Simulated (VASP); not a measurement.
# HfIr3 (Pm-3m) in VASP: further runs, part 2 of 2

VASP 6.6.1.

### 3 Single point, PBEsol+D3(BJ)

This run uses another cell than the first one, of 14.42 Å³/atom.

Input file INCAR:

```
SYSTEM = HfIr3
ALGO = Normal ; EDIFF = 1E-6
ENCUT = 500 ; GGA = PS
GGA_COMPAT = .FALSE. ; ISIF = 2
ISMEAR = -1 ; IVDW = 12
LASPH = .TRUE. ; LCHARG = .FALSE.
LREAL = .FALSE. ; LWAVE = .FALSE.
NBANDS = 26 ; NELM = 120
PREC = Accurate ; SIGMA = 0.1
```

Input file KPOINTS:

```
k-points
0
G
  6 6 6
  0 0 0
```

Input file POSCAR:

```
HfIr3
1.0
    3.8635429779      0.0000000000      0.0000000000
    0.0000000000      3.8635429779      0.0000000000
    0.0000000000      0.0000000000      3.8635429779
Hf Ir
1 3
Direct
    0.0000000000      0.0000000000      0.0000000000
    0.0000000000      0.5000000000      0.5000000000
    0.5000000000      0.0000000000      0.5000000000
    0.5000000000      0.5000000000      0.0000000000
```

Potentials or basis: VASP PAW PBE potentials, release 64 (Hf_pv, Ir).

Command:

```console
cat potpaw_PBE.64/Hf_pv/POTCAR potpaw_PBE.64/Ir/POTCAR > POTCAR
mpirun -np 1 vasp_std > vasp.out
```

OUTCAR:

```text
SYSTEM = HfIr3
   EDIFF = 1E-6
   ENCUT = 500
   GGA = PS
   ISIF = 2
   ISMEAR = -1
   IVDW = 12
   LASPH = .TRUE.
   LREAL = .FALSE.
   NELM = 120
   PREC = Accurate
 IVDW          = 12

 ion  position               nearest neighbor table
   1  0.000  0.000  0.000-   2 2.73   3 2.73   4 2.73   2 2.73   3 2.73   2 2.73   4 2.73   2 2.73
                             3 2.73   4 2.73   3 2.73   4 2.73
   2  0.000  0.500  0.500-   1 2.73   3 2.73   4 2.73   1 2.73   4 2.73   1 2.73   3 2.73   1 2.73
                             3 2.73   4 2.73   4 2.73   3 2.73
   3  0.500  0.000  0.500-   1 2.73   2 2.73   4 2.73   1 2.73   4 2.73   2 2.73   4 2.73   4 2.73
                             1 2.73   2 2.73   1 2.73   2 2.73
   4  0.500  0.500  0.000-   1 2.73   2 2.73   3 2.73   2 2.73   3 2.73   1 2.73   3 2.73   3 2.73
                             1 2.73   2 2.73   2 2.73   1 2.73

  LATTYP: Found a simple cubic cell.
 ALAT       =     3.8635429779

  Lattice vectors:

 A1 = (   3.8635429779,   0.0000000000,   0.0000000000)
 A2 = (   0.0000000000,   3.8635429779,   0.0000000000)
 A3 = (   0.0000000000,   0.0000000000,   3.8635429779)

Analysis of symmetry for initial positions (statically):
[... 171 lines left out ...]
 E-fermi :   8.9495     XC(G=0): -13.8766

 val. band max:        8.8906459220   @ k =   0.1667   0.1667   0.1667
 cond. band min:       8.9631882401   @ k =   0.5000   0.5000   0.3333
 fundamental gap:      0.0725423181
 Fermi energy:         8.9494812036

 k-point     1 :       0.0000    0.0000    0.0000
  band No.  band energies     occupation
      1     -20.7235      2.00000
      2     -20.7235      2.00000
      3     -20.7235      2.00000
      4      -0.9993      2.00000
      5       2.1077      2.00000
      6       2.1503      2.00000
[... 569 lines left out ...]
     25      13.2041      0.00000
     26      15.0219      0.00000

------------------------ aborting loop because EDIFF is reached ----------------------------------------

 Edisp (eV)   -2.90297

 E8    (eV) :    -2.0563

  FORCE on cell =-STRESS in cart. coord.  units (eV):
  Direction    XX          YY          ZZ          XY          YZ          ZX
  --------------------------------------------------------------------------------------
  -------------------------------------------------------------------------------------
  Total       2.63395     2.63395     2.63395    -0.00000     0.00000    -0.00000
  in kB      73.17464    73.17464    73.17464    -0.00000     0.00000    -0.00000
  external pressure =       73.17 kB  Pullay stress =        0.00 kB

 VOLUME and BASIS-vectors are now :
 -----------------------------------------------------------------------------
  energy-cutoff  :      500.00
  volume of cell :       57.67
      direct lattice vectors                 reciprocal lattice vectors
     3.863542978  0.000000000  0.000000000     0.258829785  0.000000000  0.000000000
     0.000000000  3.863542978  0.000000000     0.000000000  0.258829785  0.000000000
     0.000000000  0.000000000  3.863542978     0.000000000  0.000000000  0.258829785

 POSITION                                       TOTAL-FORCE (eV/Angst)
 -----------------------------------------------------------------------------------
      0.00000      0.00000      0.00000         0.000000      0.000000      0.000000
      0.00000      1.93177      1.93177         0.000000      0.000000      0.000000
      1.93177      0.00000      1.93177         0.000000      0.000000      0.000000
      1.93177      1.93177      0.00000         0.000000      0.000000      0.000000
 -----------------------------------------------------------------------------------
    total drift:                                0.000000      0.000000      0.000000

  FREE ENERGIE OF THE ION-ELECTRON SYSTEM (eV)
  ---------------------------------------------------
  free  energy   TOTEN  =       -46.0533352834 eV

  energy  without entropy=      -45.9611191365  energy(sigma->0) =      -46.00722721
```

OSZICAR:

```text
N       E                     dE             d eps       ncg     rms          rms(c)
DAV:   1     0.325834835542E+03    0.32583E+03   -0.16614E+04  1040   0.135E+03
DAV:   2    -0.252021093927E+02   -0.35104E+03   -0.33414E+03  1040   0.432E+02
DAV:   3    -0.449256278025E+02   -0.19724E+02   -0.18583E+02  1308   0.957E+01
DAV:   4    -0.455528080673E+02   -0.62718E+00   -0.62253E+00  1242   0.171E+01
DAV:   5    -0.455680204656E+02   -0.15212E-01   -0.15203E-01  1286   0.245E+00    0.822E+01
DAV:   6    -0.436091881397E+02    0.19588E+01   -0.57838E+00  1400   0.204E+01    0.372E+01
DAV:   7    -0.432169329741E+02    0.39226E+00   -0.11183E+00  1288   0.616E+00    0.157E+01
DAV:   8    -0.431577171599E+02    0.59216E-01   -0.35345E-01  1302   0.538E+00    0.298E+00
DAV:   9    -0.431510594161E+02    0.66577E-02   -0.31591E-02  1218   0.167E+00    0.182E+00
DAV:  10    -0.431503878800E+02    0.67154E-03   -0.19747E-03  1290   0.242E-01    0.285E-01
DAV:  11    -0.431503675559E+02    0.20324E-04   -0.10066E-04  1254   0.738E-02    0.449E-02
DAV:  12    -0.431503666695E+02    0.88637E-06   -0.12548E-05  1288   0.264E-02    0.846E-03
DAV:  13    -0.431503662817E+02    0.38783E-06   -0.51404E-07   638   0.589E-03
   1 F= -.46053335E+02 E0= -.46007227E+02  d E =-.922161E-01
```

stdout:

```text
POSCAR found type information on POSCAR HfIr
 POSCAR found :  2 types and       4 ions
 scaLAPACK will be used
 -----------------------------------------------------------------------------
|                                                                             |
|                                                                             |
|     You enforced a specific xc type in the INCAR file but a different       |
|     I HOPE YOU KNOW WHAT YOU ARE DOING!                                     |
|                                                                             |
 -----------------------------------------------------------------------------

 LDA part: xc-table for (Slater+PW92), standard interpolation
 POSCAR, INCAR and KPOINTS ok, starting setup
 FFT: planning ... GRIDC
 FFT: planning ... GRID_SOFT
 FFT: planning ... GRID
 WAVECAR not read
 entering main loop
```

Wall time 40 s (1 thread of Intel Xeon 8481C, shared host); peak memory 0.18 GiB.

What came out:

```yaml
Free_energy: -46.0533 eV
Pressure: 7.3 GPa
Band_gap_on_the_k_mesh: zero (an odd number of electrons rules out a gap without spin polarisation)
Dispersion_energy_per_atom: -0.726 eV
```

Levels at points of the mesh, in eV from the Fermi level:
```csv
k point,band 15,band 16,band 17,band 18,band 19,band 20,band 21,band 22
"(0.00, 0.00, 0.00)",0.05,1.49,2.11,2.11,2.11,3.08,3.08,3.08
"(0.50, 0.00, 0.00)",-1.82,-1.25,-1.12,-1.12,0.43,2.09,2.09,2.12
"(0.50, 0.50, 0.00)",-1.83,-1.80,-1.70,-1.70,-0.74,-0.70,3.05,3.05
"(0.50, 0.50, 0.50)",-1.78,-0.24,0.95,0.95,0.95,1.53,1.53,1.53
```

Caveat: three body term missing; the cell stands under pressure; the PAW data sets were made with another functional, which shifts forces and pressure a little; spin-orbit coupling is left out, which moves the levels of the heavy elements.

### 4 Single point, PBEsol+D3(BJ)

This run uses another cell than the first one, of 14.84 Å³/atom.

Input file INCAR:

```
SYSTEM = HfIr3
  ALGO = Normal
  EDIFF = 1E-6
  ENCUT = 500
  GGA = PS
  GGA_COMPAT = .FALSE.
  ISIF = 2
  ISMEAR = -1
  IVDW = 12
  LASPH = .TRUE.
  LCHARG = .FALSE.
  LREAL = .FALSE.
  LWAVE = .FALSE.
  NBANDS = 26
  NELM = 120
  PREC = Accurate
  SIGMA = 0.1
```

KPOINTS is that of step 3.

Input file POSCAR:

```
HfIr3
1.0
    3.9009861488      0.0000000000      0.0000000000
    0.0000000000      3.9009861488      0.0000000000
    0.0000000000      0.0000000000      3.9009861488
Hf Ir
1 3
Direct
    0.0000000000      0.0000000000      0.0000000000
    0.0000000000      0.5000000000      0.5000000000
    0.5000000000      0.0000000000      0.5000000000
    0.5000000000      0.5000000000      0.0000000000
```

Command:

```console
cat potpaw_PBE.64/Hf_pv/POTCAR potpaw_PBE.64/Ir/POTCAR > POTCAR
mpirun -np 1 vasp_std > vasp.out
```

Run time: 9.6 s. Hardware: 1 thread of Intel Xeon 8481C, shared host; peak memory 0.18 GiB.

The run converged. Its results:

- Free energy: -46.0778 eV
- Pressure: -2.6 GPa
- Band gap on the k mesh: zero (an odd number of electrons rules out a gap without spin polarisation)
- Dispersion energy per atom: -0.705 eV

Levels at points of the mesh, in eV from the Fermi level:
| k point | band 16 | band 17 | band 18 | band 19 | band 20 | band 21 | band 22 | band 23 |
| --- | --- | --- | --- | --- | --- | --- | --- | --- |
| (0.00, 0.00, 0.00) | 1.41 | 2.00 | 2.00 | 2.00 | 2.99 | 2.99 | 2.99 | 4.96 |
| (0.50, 0.00, 0.00) | -1.20 | -1.08 | -1.08 | 0.40 | 2.01 | 2.06 | 2.06 | 3.23 |
| (0.50, 0.50, 0.00) | -1.70 | -1.63 | -1.63 | -0.71 | -0.67 | 3.00 | 3.00 | 3.46 |
| (0.50, 0.50, 0.50) | -0.19 | 0.89 | 0.89 | 0.89 | 1.45 | 1.45 | 1.45 | 4.08 |

Caveat: three body term missing; the PAW data sets were made with another functional, which shifts forces and pressure a little; spin-orbit coupling is left out, which moves the levels of the heavy elements.

### 5 Summary

| cell | gap on the mesh (eV) | pressure (GPa) |
| --- | --- | --- |
| a = 3.926 Å, 4 atoms | none | -8.4 |
| a = 3.864 Å, 4 atoms | none | 7.3 |
| a = 3.901 Å, 4 atoms | none | -2.6 |

Alike in all rows: task single point; level PBEsol+D3(BJ); potentials or basis VASP PAW PBE potentials, release 64 (Hf_pv, Ir); no spin polarisation; k mesh 6 × 6 × 6; cutoff (eV) 500; smearing fermi-dirac 0.1 eV.

Caveats: three body term missing; the PAW data sets were made with another functional, which shifts forces and pressure a little; spin-orbit coupling is left out, which moves the levels of the heavy elements; the cell stands under tension (at least some runs); the cell stands under pressure (at least some runs).

Absolute energies hang on the potentials; compare differences alone.

The gap in the log of VASP goes by the Fermi energy; the results here count the filled bands.